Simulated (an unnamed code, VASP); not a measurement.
# TaN in two plane-wave programs

One calculation is typed for both programs; each brings its own data sets. How far apart do they land? The cell is taken from a series of runs on this material, whose earlier steps may have relaxed, scaled, displaced or heated it; both programs get it as it stands.

Method: plane waves, with VASP 6.6.1 beside it; LDA, in the unnamed code.

## Step 1: Starting point

It takes space group R-3m (No. 166, trigonal). Conventional cell: a = 2.951 Å, b = 2.951 Å, c = 7.992 Å, α = 90.00°, β = 90.00°, γ = 120.00°. Nearest to N lie 6 Ta at 2.16 Å. Nearest to Ta lie 6 N at 2.16 Å. Farther neighbours and most contacts between anions are not listed.

As a file:

```xyz
2
Lattice="0.1468 2.2336 2.2336 2.2336 0.1468 2.2336 2.2336 2.2336 0.1468" Properties=species:S:1:pos:R:3 pbc="T T T"
N     0.0000    0.0000    0.0000
Ta    2.3070    2.3070    2.3070
```

## Step 2: VASP: zone-centre phonons, LDA

Second derivatives magnify differences that forces hide, and they need a tight electronic threshold.

Lines of VASP's logs that name or quote its potential files are left out.

Input file INCAR:

```
SYSTEM = TaN
PREC = Accurate
ENCUT = 600
EDIFF = 1E-08
NELM = 120
ISMEAR = 1
SIGMA = 0.2
LREAL = .FALSE.
ALGO = Normal
GGA = PW92
NBANDS = 14
LASPH = .TRUE.
LORBIT = 11
LWAVE = .FALSE.
LCHARG = .FALSE.
ISIF = 2
IBRION = 8
GGA_COMPAT = .FALSE.
KPAR = 2
```

Input file POSCAR:

```
TaN
1.0
    0.1467515762      2.2336073776      2.2336073776
    2.2336073776      0.1467515762      2.2336073776
    2.2336073776      2.2336073776      0.1467515762
N Ta
1 1
Direct
    0.0000000000      0.0000000000      0.0000000000
    0.5000000000      0.5000000000      0.5000000000
```

Input file KPOINTS:

```
Automatic mesh
0
Gamma
16 16 16
0 0 0
```

PAW data sets: N and Ta_pv (LDA family, release 64).

Command:

```bash
mpirun -np 2 vasp_std
```

Numbers of over 12 decimals in the logs are rounded to 6 here.

The program printed:

```text
[banner, memory and clock lines left out]
running    2 mpi-ranks, on    1 nodes
 distrk:  each k-point on    1 cores,    2 groups
 distr:  one band on    1 cores,    1 groups

 POSCAR found type information on POSCAR N Ta
 POSCAR found :  2 types and       2 ions
|                                                                             |
|               ----> ADVICE to this user running VASP <----                  |
|                                                                             |
|     You enforced a specific xc type in the INCAR file but a different       |
|     [... a line on the potential file left out ...]
|     I HOPE YOU KNOW WHAT YOU ARE DOING!                                     |
|                                                                             |

 LDA part: xc-table for (Slater(with rela. corr.)+PW92), standard interpolation
 POSCAR, INCAR and KPOINTS ok, starting setup
 FFT: planning ... GRIDC
 FFT: planning ... GRID_SOFT
 FFT: planning ... GRID
 WAVECAR not read
 entering main loop
       N       E                     dE             d eps       ncg     rms          rms(c)
DAV:   1     0.952125188932E+02    0.95213E+02   -0.97656E+03 11676   0.135E+03
DAV:   2    -0.241083886745E+02   -0.11932E+03   -0.11233E+03 14288   0.332E+02
DAV:   3    -0.271093244107E+02   -0.30009E+01   -0.29623E+01 13326   0.473E+01
DAV:   4    -0.271234668499E+02   -0.14142E-01   -0.14136E-01 14100   0.342E+00
DAV:   5    -0.271235708118E+02   -0.10396E-03   -0.10396E-03 13322   0.261E-01    0.267E+01
DAV:   6    -0.242214801892E+02    0.29021E+01   -0.65012E+00 12852   0.285E+01    0.113E+01
DAV:   7    -0.241223175803E+02    0.99163E-01   -0.39080E-01 15090   0.569E+00    0.753E+00
DAV:   8    -0.240850176165E+02    0.37300E-01   -0.11846E-01 14898   0.308E+00    0.126E+00
DAV:   9    -0.240816496121E+02    0.33680E-02   -0.89578E-03 13068   0.823E-01    0.229E-01
DAV:  10    -0.240814959118E+02    0.15370E-03   -0.46275E-04 15642   0.274E-01    0.739E-02
DAV:  11    -0.240814782296E+02    0.17682E-04   -0.39942E-05 12526   0.708E-02    0.122E-02
DAV:  12    -0.240814782448E+02   -0.15212E-07   -0.21516E-06 14916   0.143E-02    0.193E-03
DAV:  13    -0.240814782444E+02    0.31469E-09   -0.36424E-08 13428   0.190E-03
   1 F= -.24081478E+02 E0= -.24081498E+02  d E =0.605965E-04
 Linear response reoptimize wavefunctions to high precision
DAV:   1    -0.240814782440E+02    0.47521E-09   -0.35488E-09 14094   0.693E-04
DAV:   2    -0.240814782440E+02   -0.28194E-10   -0.21039E-10  8034   0.137E-04
 Linear response DOF=           2
 Linear response progress:
  Degree of freedom:   1/  2
       N       E                     dE             d eps       ncg     rms          rms(c)
RMM:   1    -0.234073866485E+00   -0.23407E+00    0.14762E-01 66796   0.300E+00
RMM:   2    -0.229573427473E+00    0.45004E-02   -0.44020E-03 52759   0.511E-01    0.163E-01
RMM:   3    -0.230450167999E+00   -0.87674E-03   -0.96665E-04 47852   0.192E-01    0.822E-02
RMM:   4    -0.231861902012E+00   -0.14117E-02   -0.49359E-04 48825   0.133E-01    0.221E-02
RMM:   5    -0.231970379942E+00   -0.10848E-03   -0.20073E-05 56004   0.326E-02    0.331E-03
RMM:   6    -0.231977287874E+00   -0.69079E-05   -0.17922E-06 55767   0.746E-03    0.755E-04
RMM:   7    -0.231968096741E+00    0.91911E-05   -0.17674E-07 55772   0.199E-03    0.336E-04
RMM:   8    -0.231970128038E+00   -0.20313E-05   -0.30903E-08 60395   0.669E-04    0.915E-05
RMM:   9    -0.231969647122E+00    0.48092E-06   -0.10607E-08 57661   0.221E-04    0.237E-05
RMM:  10    -0.231969514327E+00    0.13279E-06   -0.10964E-09 62969   0.724E-05    0.108E-05
RMM:  11    -0.231969559290E+00   -0.44963E-07   -0.64368E-09 58346   0.238E-05    0.166E-06
RMM:  12    -0.231969579392E+00   -0.20102E-07    0.18462E-09 58444   0.888E-06    0.225E-06
RMM:  13    -0.231969572575E+00    0.68170E-08    0.21735E-09 43108   0.391E-06    0.743E-07
 first order change of Fermi-energy  -0.88496E-04
 force on displaced ion       1 direction 1 : -10.339  -0.944  -0.944
 Linear response progress:
  Degree of freedom:   2/  2
       N       E                     dE             d eps       ncg     rms          rms(c)
RMM:   1    -0.133398853785E+00   -0.13340E+00    0.11324E+01 31890   0.240E+01
RMM:   2    -0.162321715129E+00   -0.28923E-01   -0.27373E-02 48823   0.146E+00    0.113E-01
RMM:   3    -0.161663476935E+00    0.65824E-03   -0.22772E-03 57183   0.295E-01    0.518E-02
RMM:   4    -0.161222854241E+00    0.44062E-03   -0.18590E-04 62475   0.903E-02    0.189E-02
RMM:   5    -0.161050417368E+00    0.17244E-03   -0.17488E-05 62659   0.245E-02    0.512E-03
RMM:   6    -0.161034213197E+00    0.16204E-04   -0.25682E-06 59765   0.871E-03    0.819E-04
RMM:   7    -0.161032056360E+00    0.21568E-05   -0.89381E-07 63219   0.254E-03    0.284E-04
RMM:   8    -0.161033767113E+00   -0.17108E-05   -0.71342E-07 66431   0.879E-04    0.952E-05
RMM:   9    -0.161034812022E+00   -0.10449E-05   -0.53307E-07 62157   0.352E-04    0.285E-05
RMM:  10    -0.161035059766E+00   -0.24774E-06   -0.27556E-07 61184   0.188E-04    0.834E-06
RMM:  11    -0.161035105970E+00   -0.46204E-07   -0.20144E-07 67282   0.941E-05    0.471E-06
RMM:  12    -0.161035123584E+00   -0.17614E-07   -0.72711E-08 63087   0.495E-05    0.945E-07
RMM:  13    -0.161035129214E+00   -0.56297E-08   -0.54820E-08 57767   0.284E-05    0.946E-07
 first order change of Fermi-energy   0.26334E-03
 force on displaced ion       2 direction 1 : -10.338  -0.944  -0.944
 Linear response finished
```

OUTCAR, selected parts (step 2):

```text
ion  position               nearest neighbor table
   1  0.000  0.000  0.000-   2 2.16   2 2.16   2 2.16   2 2.16   2 2.16   2 2.16
   2  0.500  0.500  0.500-   1 2.16   1 2.16   1 2.16   1 2.16   1 2.16   1 2.16

  LATTYP: Found a trigonal (rhomboedric) cell.
 ALAT       =     3.1622049048
 COS(alpha) =     0.5644832465

 Subroutine GETGRP returns: Found 12 space group operations
 (whereof 12 operations were pure point group operations)

The static configuration has the point symmetry D_3d.

 Found    417 irreducible k-points:

   k-points           NKPTS =    417   k-points in BZ     NKDIM =    417   number of bands    NBANDS=     14

   dimension x,y,z NGX =    28 NGY =   28 NGZ =   28
   dimension x,y,z NGXF=    56 NGYF=   56 NGZF=   56

   ENCUT  =  600.0 eV  44.10 Ry    6.64 a.u.   6.32  6.32  6.32*2*pi/ulx,y,z

   NELECT =      16.0000    total number of electrons

 k-points in reciprocal lattice and weights: Automatic mesh
   0.00000000  0.00000000  0.00000000       0.000
   0.06250000  0.00000000  0.00000000       0.001
   0.12500000  0.00000000  0.00000000       0.001
   0.18750000 -0.00000000 -0.00000000       0.001
   0.25000000  0.00000000  0.00000000       0.001
   0.31250000 -0.00000000 -0.00000000       0.001
   0.37500000 -0.00000000 -0.00000000       0.001
   0.43750000 -0.00000000 -0.00000000       0.001
   0.50000000  0.00000000  0.00000000       0.001
[...]
-0.43750000  0.50000000  0.43750000       0.001
   0.50000000  0.50000000  0.50000000       0.000

 average (electrostatic) potential at core
       1 -60.3751       2 -34.4996

  Total        1.3931982      1.3931982      1.3931982     -0.5696657     -0.5696657     -0.5696657
  in kB      111.0872443    111.0872443    111.0872443    -45.4225346    -45.4225346    -45.4225346
  external PRESSURE =     111.0872443 kB  Pullay stress =       0.0000000 kB

  energy-cutoff  :      600.00
  volume of cell :       20.09
      direct lattice vectors                 reciprocal lattice vectors
     0.146751576  2.233607378  2.233607378    -0.247215440  0.231974354  0.231974354
     2.233607378  0.146751576  2.233607378     0.231974354 -0.247215440  0.231974354
     2.233607378  2.233607378  0.146751576     0.231974354  0.231974354 -0.247215440

 POSITION                                       TOTAL-FORCE (eV/Angst)
 -----------------------------------------------------------------------------------
      0.00000      0.00000      0.00000        -0.000000      0.000000     -0.000000
      2.30698      2.30698      2.30698         0.000000     -0.000000      0.000000
 -----------------------------------------------------------------------------------
    total drift:                                0.000000      0.000000      0.000000

 Eigenvectors and eigenvalues of the dynamical matrix
 ----------------------------------------------------

   1 f  =   15.164064 THz    95.278626 2PiTHz  505.818740 cm-1    62.713503 meV
             X         Y         Z           dx          dy          dz
      0.000000  0.000000  0.000000     0.556234    0.556234    0.556234
      2.306983  2.306983  2.306983    -0.154715   -0.154715   -0.154715

   2 f  =   13.292004 THz    83.516127 2PiTHz  443.373544 cm-1    54.971289 meV
             X         Y         Z           dx          dy          dz
      0.000000  0.000000  0.000000     0.393317    0.393317   -0.786633
      2.306983  2.306983  2.306983    -0.109402   -0.109402    0.218804

   3 f  =   13.292004 THz    83.516127 2PiTHz  443.373544 cm-1    54.971289 meV
             X         Y         Z           dx          dy          dz
      0.000000  0.000000  0.000000     0.681244   -0.681244   -0.000000
      2.306983  2.306983  2.306983    -0.189489    0.189489   -0.000000

   4 f/i=    0.000161 THz     0.001012 2PiTHz    0.005374 cm-1     0.000666 meV
             X         Y         Z           dx          dy          dz
      0.000000  0.000000  0.000000    -0.097698   -0.120702    0.218400
      2.306983  2.306983  2.306983    -0.351239   -0.433943    0.785183

   5 f/i=    0.000161 THz     0.001012 2PiTHz    0.005374 cm-1     0.000666 meV
             X         Y         Z           dx          dy          dz
      0.000000  0.000000  0.000000    -0.195781    0.182499    0.013282
      2.306983  2.306983  2.306983    -0.703863    0.656113    0.047749

   6 f/i=    0.000248 THz     0.001560 2PiTHz    0.008281 cm-1     0.001027 meV
             X         Y         Z           dx          dy          dz
      0.000000  0.000000  0.000000    -0.154715   -0.154715   -0.154715
      2.306983  2.306983  2.306983    -0.556234   -0.556235   -0.556234

 ELASTIC MODULI CONTR FROM IONIC RELAXATION (kBar)
 Direction    XX          YY          ZZ          XY          YZ          ZX
 --------------------------------------------------------------------------------
 XX           0.0000      0.0000      0.0000      0.0000      0.0000      0.0000
 YY           0.0000      0.0000      0.0000      0.0000      0.0000      0.0000
 ZZ           0.0000      0.0000      0.0000      0.0000      0.0000      0.0000
 XY           0.0000      0.0000      0.0000      0.0000      0.0000      0.0000
 YZ           0.0000      0.0000      0.0000      0.0000      0.0000      0.0000
 ZX           0.0000      0.0000      0.0000      0.0000      0.0000      0.0000
 --------------------------------------------------------------------------------
```

## Step 3: unnamed code: zone-centre phonons, LDA

The unnamed code runs on its PAW soft_1 files.

The same cell, functional (in two slightly different forms), mesh and smearing now go to the unnamed code, which takes its cutoff from its data sets.

Input file input.yaml:

```yaml
crystal:
  lattice:
    - [0.1467515762, 2.2336073776, 2.2336073776]
    - [2.2336073776, 0.1467515762, 2.2336073776]
    - [2.2336073776, 2.2336073776, 0.1467515762]
  atoms:
    - { symbol: "N", position: [0.0, 0.0, 0.0] }
    - { symbol: Ta, position: [0.5, 0.5, 0.5] }
kpoints:
  mp_grid: { grid: [16, 16, 16] }
hamiltonian:
  xc: lda
  pseudopotentials: { kind: paw, paw: { folder: soft_1 }, xc_functional: pbe }
scf:
  occupations: { method: methfessel_paxton, width: 0.2 }
output:
  eigenvalues: true
phonons:
  method: dfpt
```

Command:

```bash
dft run input.yaml --threads 4 --pin off --max-ram 10240MiB --backend cpu --events-out ev --progress --plain --runs-dir out
```

The program printed:

```text
Engine: dft, aarch64-unknown-linux-gnu
Pseudopotentials: kind: paw
Pseudopotential: N, paw, valence charge 5, recommended cutoff 420 eV (normal), soft_1/N.paw
Pseudopotential: Ta, paw, valence charge 13, recommended cutoff 420 eV (normal), soft_1/Ta.paw
Functional definition: SPW92
  exchange = slater_x
  correlation = pw_c
Crystal: 2 atoms, lattice volume = 20.094 Å³
Basis set: ecut = 420 eV, 393 PW (Γ), exchange–correlation on 48×48×48 points (8 copies of the dense FFT grid, shifted against one another)
Bands: 13, of which v1, the nominal top of the filled ones, is band 9 counted from 1 (8 counted from 0)
Symmetry: 12 space group operations
k-points: 1098 of 4096 (irreducible under 2 space group operations, time reversal used)
Non-local potential: N, projectors of the file, l = 0: 2, l = 1: 2, l = 2: 1
Non-local potential: Ta, projectors of the file, l = 0: 3, l = 1: 2, l = 2: 2, l = 3: 1
PAW form: soft (Blöchl's): semilocal exchange-correlation on the pseudo side does not see the compensation charge
PAW frozen core: N, regenerated for the run's functional, and the local potential with it (the file was generated under x = pbe(κ = 0.804, μ = 0.219515), c = pbe(β = 0.066725))
PAW frozen core: Ta, regenerated for the run's functional, and the local potential with it (the file was generated under x = pbe(κ = 0.804, μ = 0.219515), c = pbe(β = 0.066725))
PAW one-centre angular grid: N, 110 points (default); XC on 64 Gauss nodes
PAW one-centre angular grid: Ta, 590 points (default); XC on 64 Gauss nodes
Initial density: superposition of atomic densities (chi_scale 0.1, normalization cell, long waves kept (reshape's long-wave potential 0.00 eV rms))
Initial wavefunctions: pseudopotential atomic-orbital guess
Functional: x = slater, c = lda
SCF iter   1: F=—  HF=-10059.547184 eV  |F-HF|=—  |Δ(HF+E_count)|=         —  Δρ=5.42e-2  dr2=6.00e-1  ethr=3.10e-3  ⟨swp⟩=5.0  Hψ=153357  notcnv=0
automatic band count: the SCF goes on with 17 bands, as 13 were too few: the levels above may hold too much charge
preconditioner: auto → none  [metal: Δε(μ)=0.000 eV  Ē_g=16.488 eV  σ=0.200 eV  W_gap=0.00  n_scr=8 (ndim 8)  ℏωp=26.2 eV  f_vac=0.000  D(μ)=0.71/eV (n_scr^D=2)  sad-step TF]
SCF iter   2: F=—  HF=-10059.483619 eV  |F-HF|=—  |Δ(HF+E_count)|=   6.36e-2  S|Δr|=    0.00e0  Δρ=3.75e-2  dr2=3.15e-1  ethr=3.10e-3  ⟨swp⟩=1.0  Hψ=27450  notcnv=0  defer=2
SCF iter   3: F=—  HF=-10059.403188 eV  |F-HF|=—  |Δ(HF+E_count)|=   8.04e-2  S|Δr|=    0.00e0  Δρ=2.86e-3  dr2=4.82e-4  ethr=1.75e-3  ⟨swp⟩=2.5  Hψ=25153  notcnv=0  defer=2
SCF iter   4: F=—  HF=-10059.403218 eV  |F-HF|=—  |Δ(HF+E_count)|=   2.93e-5  S|Δr|=    0.00e0  Δρ=6.05e-4  dr2=8.71e-5  ethr=2.68e-6  ⟨swp⟩=2.7  Hψ=34579  notcnv=0  defer=1621
SCF iter   5: F=—  HF=-10059.403196 eV  |F-HF|=—  |Δ(HF+E_count)|=   2.15e-5  S|Δr|=    0.00e0  Δρ=7.72e-5  dr2=1.14e-6  ethr=4.84e-7  ⟨swp⟩=2.6  Hψ=23387  notcnv=0  defer=1621
SCF iter   6: F=—  HF=-10059.403196 eV  |F-HF|=—  |Δ(HF+E_count)|=   4.50e-8  S|Δr|=    0.00e0  Δρ=9.66e-6  dr2=5.86e-9  ethr=6.34e-9  ⟨swp⟩=2.3  Hψ=24016  notcnv=0  defer=1857
SCF iter   7: F=—  HF=-10059.403196 eV  |F-HF|=—  |Δ(HF+E_count)|=   1.47e-9  S|Δr|=    0.00e0  Δρ=1.28e-6  dr2=1.01e-10  ethr=3.26e-11  ⟨swp⟩=2.4  Hψ=23765  notcnv=0  defer=1857
SCF iter   8: F=-10059.403196 eV  HF=-10059.403196 eV  |F-HF|=5.46e-12  |Δ(HF+E_count)|=  3.46e-11  S|Δr|=    0.00e0  Δρ=1.69e-7  dr2=3.17e-12  ethr=1.00e-12  ⟨swp⟩=9.7  Hψ=86283  notcnv=0
SCF 1 converged in 8 iterations: F = -10059.403196 eV  dr2 = 3.17e-12
  greatest PAW one-centre occupation: 0.999 electrons in one spin orbital (limit 2), on the Ta atom at site 1 (counted from 0), in its partial waves of l = 0
DFPT response loops at Γ: preconditioner auto → Kerker (q_TF=auto, 2.679 Å⁻¹) (partly filled bands, converged f_vac=0.000); β = 1.00, the filter's whole step (`scf.mixing.beta` (0.50) is not read by the response loops under this deck's `scf.mixing.preconditioner`; to damp them name `kerker` or `kerker_dos`, under which they read `scf.mixing.beta`, and type it under 1.00, their step now; both keys bind the ground state too); Broyden in place of MSR1
SCF converged after 8 iterations
Stability not checked: this state was not tested for a lower state beside it, because cold or Methfessel-Paxton smearing, or corrected tetrahedra, fill the levels in a way that the test cannot read (fill_not_monotonic; see scf.lower_state_search)
Free energy (F): -10059.403196 eV
Harris-Foulkes:  -10059.403196 eV  (|F-HF|=5.46e-12)
Internal energy: -10059.403246 eV  (E = F + TS)
E sigma→0 (E₀):  -10059.403209 eV
Entropy (-TS):   0.000050 eV (0.025 meV/atom)
Fermi energy:    22.413011 eV
--- Per-component energies (eV) ---
  E_band       = -29.927878
  E_kinetic    = 529.381706
  E_local      = -536.090836  (includes V_loc(G=0)·N_el)
  E_nonlocal   = 30.672245
  E_hartree    = 193.918082
  E_xc         = -380.117035
  E_vxc        = -312.583365  (∫ρ·V_xc dr)
  E_paw        = -8177.063930  (= ΣΔE_a)
  E_vpaw       = -129.144668  (= ΣTr[D̂ρ^β])
  E_aug_tail   = 0.000908  (compensation charges beyond the density's cutoff)
  E_ewald      = -1720.443428
  E_core_change = 0.339041  (= ΣΔE_core)
  E_smearing   = 0.000050  (= −TS)
  E_closure    = 0.000000  (closes the sum)
  Σ components = -10059.403196   (vs F -10059.403196, Δ=0.00e0)
--- Band table (eV; the first three rows and the last of 1098) ---
  k-point 0: bands = [... 5 lower, 18.2372, 18.8886, 18.8886, 19.0817, 20.7037, 20.7037, 22.7622, 22.7622, ... 4 higher]
  k-point 1: bands = [... 5 lower, 17.8238, 18.3533, 18.5461, 19.3431, 20.8433, 20.8572, 23.1884, 23.2018, ... 4 higher]
  k-point 2: bands = [... 5 lower, 17.0116, 17.2946, 17.8173, 19.7989, 21.0831, 21.2388, 24.2226, 24.2317, ... 4 higher]
  k-point 1097: bands = [... 5 lower, 11.6891, 15.2943, 15.2943, 24.0359, 24.0638, 24.0638, 27.0941, 29.9590, ... 4 higher]
--- Phonons (Γ-DFPT): 2 representative perturbations + reference, on 1098 of 4096 k-points (Σ response iterations 6) ---
  k mesh reduced under 2 symmetry operations, with k and −k counted as one. Each operation leaves every solved perturbation unchanged. A smaller set is not used because it would not reduce the number of displacements times k-points to solve
  ASR residual: 8.286e-5 → 0.000e0 eV/Å²; symmetrization residual: 5.854e-7 eV/Å²
  ASR residual per site (eV/Å²): 7.88e-5 8.29e-5
  Γ frequencies (cm⁻¹): 0.00 0.00 0.00 441.66 441.66 503.31
  non-analytic LO–TO correction: not included (Born effective charges unavailable; polar crystals: no LO–TO splitting at Γ)
```

Wall time 25 s (4 threads of Arm Neoverse V1, shared host); peak memory 1.1 GiB.

In the SCF lines HF is the Harris–Foulkes energy and dr2 the Hartree energy of the density residual, in eV; the loop may stop once dr2 is under the threshold and the program's other checks hold. Hψ counts applications of the Hamiltonian.

## Step 4: Comparison

Known differences besides the potentials themselves: the data sets hold 18 valence electrons in the unnamed code (on its PAW soft_1 files) and 16 in VASP; the cutoff is 420 eV in the unnamed code and 600 eV in VASP; VASP's log shows a relativistic correction to its local exchange, the unnamed code's none. Total energies have different zeros and are not compared.

Compared:

```tsv
quantity	unnamed code	VASP	difference
optical mode 1 to 2 (cm⁻¹)	441.7	443.4	-0.39 %
optical mode 3 (cm⁻¹)	503.3	505.8	-0.50 %
```

Modes are paired by rising frequency, not by their patterns, so a pair may set unlike modes beside each other; they are those without the splitting of longitudinal modes.

## Step 5: Outcome

```
r.m.s. difference of the optical zone-centre modes, each program's sorted by frequency (zone-centre phonons, LDA) : 2.0 cm⁻¹
```

What this shows: The r.m.s. difference of the optical zone-centre modes, each program's sorted by frequency is 2.0 cm⁻¹ (zone-centre phonons, LDA). The data sets hold unlike numbers of valence electrons (18 in the unnamed code and 16 in VASP), so part of the differences may come from the potentials. How closely two codes agree says nothing of how well the functional describes the real material.

[Lines on the potential files, build, host, timing and source positions are cut from VASP's logs without a mark.]

[Logs are printed without paths, hosts, clocks, repeated set-up lines and the standing remarks that a program may print on its own settings, such as how far it seeks lower states.]

[Hosts, paths, dates, database ids (printed as entryN), source tags and the programs' standing remarks are cut or masked in the printed files.]

[VASP runs that did not converge can be left out without a line of their own.]
